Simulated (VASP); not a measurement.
# GdAg (Pm-3m) in VASP: single point with PBEsol

Aim: the single point of GdAg with PBEsol.

All numbers are computed with VASP 6.6.1; they aren't measurements. Logs are shortened: lines on timing, memory, paths and dates and some standing lists are left out, and cuts for length are marked.

**1. The cell of the first run**

It takes space group Pm-3m (No. 221, cubic). The conventional cell has a = 3.653 Å, b = 3.653 Å, c = 3.653 Å, α = 90.00°, β = 90.00°, γ = 90.00°. Gd (site symmetry m-3m) has 8 Ag at 3.16 Å and 6 Gd at 3.65 Å within 4.2 Å. Ag (site symmetry m-3m) has 8 Gd at 3.16 Å and 6 Ag at 3.65 Å within 4.2 Å.

**2. Single point, PBEsol, collinear spin, ferromagnetic start**

File POSCAR:

```
GdAg
1.0
    3.6530000000      0.0000000000      0.0000000000
    0.0000000000      3.6530000000      0.0000000000
    0.0000000000      0.0000000000      3.6530000000
Gd Ag
1 1
Direct
    0.5000000000      0.5000000000      0.5000000000
    0.0000000000      0.0000000000      0.0000000000
```

File INCAR.step1:

```
SYSTEM = GdAg
PREC = Accurate
ENCUT = 520
EDIFF = 1E-6
ISMEAR = 1
SIGMA = 0.01
LREAL = .FALSE.
LASPH = .TRUE.
NELM = 150
ALGO = Normal
ISIF = 2
LWAVE = .FALSE.
LCHARG = .TRUE.
ISPIN = 2
MAGMOM = 7 0
LMAXMIX = 6
GGA = PS
NBANDS = 26
```

File KPOINTS.step1:

```
regular mesh
0
G
  5 5 5
  0 0 0
```

File INCAR.step2:

```
SYSTEM = GdAg
PREC = Accurate
ENCUT = 520
EDIFF = 1E-6
ISMEAR = -5
SIGMA = 0.01
LREAL = .FALSE.
LASPH = .TRUE.
NELM = 150
ALGO = Normal
ISIF = 2
LWAVE = .FALSE.
LCHARG = .FALSE.
ISPIN = 2
MAGMOM = 7 0
LORBIT = 11
LMAXMIX = 6
GGA = PS
NBANDS = 26
NEDOS = 2001
ICHARG = 11
```

File KPOINTS.step2:

```
regular mesh
0
G
  8 8 8
  0 0 0
```

Potentials or basis: VASP PAW PBE potentials, release 64 (Gd, Ag).

Launch:

```console
cat potpaw_PBE.64/Gd/POTCAR potpaw_PBE.64/Ag/POTCAR > POTCAR
cp INCAR.step1 INCAR
cp KPOINTS.step1 KPOINTS
mpirun -np 1 vasp_std > vasp.out
cp INCAR.step2 INCAR
cp KPOINTS.step2 KPOINTS
mpirun -np 1 vasp_std > vasp.out
```

OUTCAR:

```text
SYSTEM = GdAg
   PREC = Accurate
   ENCUT = 520
   EDIFF = 1E-6
   ISMEAR = -5
   LREAL = .FALSE.
   LASPH = .TRUE.
   NELM = 150
   ISIF = 2
   ISPIN = 2
   LORBIT = 11
   GGA = PS
   ICHARG = 11

 ion  position               nearest neighbor table
   1  0.500  0.500  0.500-   2 3.16   2 3.16   2 3.16   2 3.16   2 3.16   2 3.16   2 3.16   2 3.16

   2  0.000  0.000  0.000-   1 3.16   1 3.16   1 3.16   1 3.16   1 3.16   1 3.16   1 3.16   1 3.16

  LATTYP: Found a simple cubic cell.
 ALAT       =     3.6530000000

  Lattice vectors:

 A1 = (   3.6530000000,   0.0000000000,   0.0000000000)
 A2 = (   0.0000000000,   3.6530000000,   0.0000000000)
 A3 = (   0.0000000000,   0.0000000000,   3.6530000000)

Analysis of symmetry for initial positions (statically):
=====================================================================
 Subroutine PRICEL returns:
 Original cell was already a primitive cell.

 Routine SETGRP: Setting up the symmetry group for a
 simple cubic supercell.

 Subroutine GETGRP returns: Found 48 space group operations
 (whereof 48 operations were pure point group operations)
 out of a pool of 48 trial point group operations.

The static configuration has the point symmetry O_h .

Analysis of symmetry for dynamics (positions and initial velocities):
=====================================================================
 Subroutine PRICEL returns:
 Original cell was already a primitive cell.

 Routine SETGRP: Setting up the symmetry group for a
 simple cubic supercell.

 Subroutine GETGRP returns: Found 48 space group operations
 (whereof 48 operations were pure point group operations)
 out of a pool of 48 trial point group operations.

The dynamic configuration has the point symmetry O_h .

Analysis of structural, dynamic, and magnetic symmetry:
=====================================================================
 Subroutine PRICEL returns:
 Original cell was already a primitive cell.

 Routine SETGRP: Setting up the symmetry group for a
 simple cubic supercell.

 Subroutine GETGRP returns: Found 48 space group operations
 (whereof 48 operations were pure point group operations)
 out of a pool of 48 trial point group operations.

The overall configuration has the point symmetry O_h .

 Subroutine INISYM returns: Found 48 space group operations
 (whereof 48 operations are pure point group operations),
 and found     1 'primitive' translations

----------------------------------------------------------------------------------------

                                     Primitive cell

  volume of cell :      48.7471

  direct lattice vectors                    reciprocal lattice vectors
     3.653000000  0.000000000  0.000000000     0.273747605  0.000000000  0.000000000
     0.000000000  3.653000000  0.000000000     0.000000000  0.273747605  0.000000000
     0.000000000  0.000000000  3.653000000     0.000000000  0.000000000  0.273747605

  length of vectors
     3.653000000  3.653000000  3.653000000     0.273747605  0.273747605  0.273747605

  position of ions in fractional coordinates (direct lattice)
     0.500000000  0.500000000  0.500000000
     0.000000000  0.000000000  0.000000000

  ion indices of the primitive-cell ions
   primitive index   ion index
                 1           1
                 2           2

----------------------------------------------------------------------------------------

 KPOINTS: regular mesh

Automatic generation of k-mesh.
 Grid dimensions read from file:
 generate k-points for:    8    8    8

 Generating k-lattice:

  Cartesian coordinates                     Fractional coordinates (reciprocal lattice)
     0.034218451  0.000000000  0.000000000     0.125000000  0.000000000  0.000000000
     0.000000000  0.034218451  0.000000000     0.000000000  0.125000000  0.000000000
     0.000000000  0.000000000  0.034218451     0.000000000  0.000000000  0.125000000

  Length of vectors
     0.034218451  0.034218451  0.034218451

  Shift w.r.t. Gamma in fractional coordinates (k-lattice)
     0.000000000  0.000000000  0.000000000

 TETIRR: Found    250 inequivalent tetrahedra from     3072

 Subroutine IBZKPT returns following result:
 ===========================================

 Found     35 irreducible k-points:

 Following reciprocal coordinates:
            Coordinates               Weight
  0.000000  0.000000  0.000000      1.000000
  0.125000  0.000000  0.000000      6.000000
  0.250000  0.000000  0.000000      6.000000
  0.375000  0.000000  0.000000      6.000000
  0.500000  0.000000  0.000000      3.000000
  0.125000  0.125000  0.000000     12.000000
[... 16 lines left out ...]
  0.375000  0.375000  0.125000     24.000000
  0.500000  0.375000  0.125000     24.000000
 [... further k-points ...]
   k-points           NKPTS =     35   k-points in BZ     NKDIM =     35   number of bands    NBANDS=     26
   number of dos      NEDOS =   2001   number of ions     NIONS =      2
   total plane-waves  NPLWV =  21952
   dimension x,y,z NGX =    28 NGY =   28 NGZ =   28
   dimension x,y,z NGXF=    56 NGYF=   56 NGZF=   56
   ions per type =               1   1
   NGX,Y,Z   is equivalent  to a cutoff of  12.74, 12.74, 12.74 a.u.
   NGXF,Y,Z  is equivalent  to a cutoff of  25.49, 25.49, 25.49 a.u.
 SYSTEM =  GdAg
   PREC   = accura    normal or accurate (medium, high low for compatibility)
   ISTART =      0    job   : 0-new  1-cont  2-samecut
   ICHARG =     11    charge: 1-file 2-atom 10-const
   ISPIN  =      2    spin polarized calculation?
   LNONCOLLINEAR =      F non collinear calculations
   LSORBIT =      F    spin-orbit coupling
   LASPH  =      T    aspherical Exc in radial PAW
   ENCUT  =  520.0 eV  38.22 Ry    6.18 a.u.   6.79  6.79  6.79*2*pi/ulx,y,z
   NELM   =    150;   NELMIN=  2; NELMDL=  0     # of ELM steps
   EDIFF  = 0.1E-05   stopping-criterion for ELM
   LREAL  =      F    real-space projection
   EDIFFG = 0.1E-04   stopping-criterion for IOM
   NSW    =      0    number of steps for IOM
   IBRION =     -1    ionic relax: 0-MD 1-quasi-New 2-CG
   NFREE  =      0    steps in history (QN), initial steepest desc. (CG)
   ISIF   =      2    stress and relaxation
   ISYM   =      2    0-nonsym 1-usesym 2-fastsym
   POTIM  = 0.5000    time-step for ionic-motion
   TEBEG  =    0.0;   TEEND  =   0.0 temperature during run
   PSTRESS=    0.0 pullay stress
   NELECT =      29.0000    total number of electrons
   NUPDOWN=      -1.0000    fix difference up-down
   EMIN   =  10.00;   EMAX   =-10.00  energy-range for DOS
   EFERMI =   0.00;   METHOD = LEGACY
   ISMEAR =    -5;   SIGMA  =   0.01  broadening in eV -4-tet -1-fermi 0-gaus
   EFERMI_NEDOS =   21; number of points for ismear=-14 and -15
   IALGO  =     38    algorithm
   IMIX   =      4    mixing-type and parameters
     AMIX     =   0.40;   BMIX     =  1.00
     AMIX_MAG =   1.60;   BMIX_MAG =  1.00
  volume/ion in A,a.u.               =      24.37       164.48
  Fermi-wavevector in a.u.,A,eV,Ry     =   1.376864  2.601896 25.793319  1.895755
  Thomas-Fermi vector in A             =   2.502070
   LORBIT       =     11    0 simple, 1 ext, 2 COOP (PROOUT), +10 PAW based schemes
   GGA     = PS    functional components
   LHFCALC =     F    Hartree Fock is set to
   AEXX    =    0.0000 exact exchange contribution
   IVDW    =     0    specifies the selected vdW correction
   LEPSILON=     F    determine dielectric tensor
   LRPA    =     F    only Hartree local field effects (RPA)
 spin polarized calculation
 Fermi weights with tetrahedron method with Bloechl corrections
  energy-cutoff  :      520.00
  volume of cell :       48.75
 maximum number of plane-waves:      1357
 NGX is ok and might be reduce to    28

 number of electron      29.0000024 magnetization       7.1762926

 Free energy of the ion-electron system (eV)
  ---------------------------------------------------
  ext. energy  EPLUGINS =         0.00000000
  ---------------------------------------------------
  free energy    TOTEN  =       -15.94200798 eV

  energy without entropy =      -15.94200798  energy(sigma->0) =      -15.94200798

 E-fermi :   5.0340     XC(G=0): -11.0636

 val. band max:        5.1866546042   @ k =   0.5000   0.5000   0.1250
 cond. band min:       4.9742310624   @ k =   0.3750   0.0000   0.0000
 fundamental gap:     -0.2124235418
 Fermi energy:         5.0340186667

 spin component 1

 k-point     1 :       0.0000    0.0000    0.0000
  band No.  band energies     occupation
      1     -40.3094      1.00000
      2     -17.5522      1.00000
      3     -17.5522      1.00000
      4     -17.5522      1.00000
      5      -1.2845      1.00000
      6      -0.3672      1.00000
[... 18 lines left out ...]
     25      10.9931      0.00000
     26      15.7608      0.00000
[... 644 lines left out ...]
      4     -17.5456      1.00000
      5      -0.3005      1.00000
      6      -0.1216      1.00000
[... 18 lines left out ...]
     25      12.7052      0.00000
     26      15.1254      0.00000

 [... further k-points ...]

 spin component 2

 k-point     1 :       0.0000    0.0000    0.0000
  band No.  band energies     occupation
      1     -37.1929      1.00000
      2     -15.2911      1.00000
      3     -15.2911      1.00000
      4     -15.2911      1.00000
      5      -0.9538      1.00000
      6      -0.3091      1.00000
[... 18 lines left out ...]
     25      11.4790      0.00000
     26      16.4050      0.00000
[... 644 lines left out ...]
      4     -15.2811      1.00000
      5      -0.2033      1.00000
      6      -0.0302      1.00000
[... 18 lines left out ...]
     25      13.6605      0.00000
     26      15.8209      0.00000

 [... further k-points ...]

------------------------ aborting loop because EDIFF is reached ----------------------------------------

  FORCE on cell =-STRESS in cart. coord.  units (eV):
  Direction    XX          YY          ZZ          XY          YZ          ZX
  --------------------------------------------------------------------------------------
  -------------------------------------------------------------------------------------
  Total        0.3296050      0.3296050      0.3296050     -0.0000000      0.0000000      0.0000000
  in kB       10.8331639     10.8331639     10.8331639     -0.0000000      0.0000000      0.0000000
  external PRESSURE =      10.8331639 kB  Pullay stress =       0.0000000 kB

 VOLUME and BASIS-vectors are now :
 -----------------------------------------------------------------------------
  energy-cutoff  :      520.00
  volume of cell :       48.75
      direct lattice vectors                 reciprocal lattice vectors
     3.653000000  0.000000000  0.000000000     0.273747605  0.000000000  0.000000000
     0.000000000  3.653000000  0.000000000     0.000000000  0.273747605  0.000000000
     0.000000000  0.000000000  3.653000000     0.000000000  0.000000000  0.273747605

 POSITION                                       TOTAL-FORCE (eV/Angst)
 -----------------------------------------------------------------------------------
      1.82650      1.82650      1.82650         0.000000      0.000000      0.000000
      0.00000      0.00000      0.00000         0.000000      0.000000      0.000000
 -----------------------------------------------------------------------------------
    total drift:                                0.000000      0.000000      0.000000

  FREE ENERGIE OF THE ION-ELECTRON SYSTEM (eV)
  ---------------------------------------------------
  free  energy   TOTEN  =       -15.9420079802 eV

  energy  without entropy=      -15.9420079802  energy(sigma->0) =      -15.94200798

 total charge

# of ion       s       p       d       f       tot
--------------------------------------------------
    1        2.057   5.578   0.475   7.056  15.166
    2        0.562   0.298   9.044   0.000   9.904
--------------------------------------------------
tot          2.620   5.876   9.519   7.056  25.070

 magnetization (x)

# of ion       s       p       d       f       tot
--------------------------------------------------
    1        0.004  -0.066   0.091   6.747   6.776
    2       -0.013   0.013   0.000   0.000  -0.000
--------------------------------------------------
tot         -0.010  -0.053   0.092   6.747   6.776
```

Run time: 2.4 min. Hardware: 1 thread of Intel Xeon Platinum 8375C at 2.90GHz (Ice Lake), shared host; peak memory 0.22 GiB.

What came out:

```yaml
Net_moment: 7.18 μB per cell
Site_moments: Gd +6.78; Ag -0.00 μB
Valence_electrons_inside_the_program's_atomic_spheres: Gd 15.17; Ag 9.90
```

Caveat: the PAW data sets were made with another functional, which shifts forces and pressure a little; spin-orbit coupling is left out, which moves the levels of the heavy elements; semilocal functionals describe open f shells poorly, which spoils levels, moments and volumes.
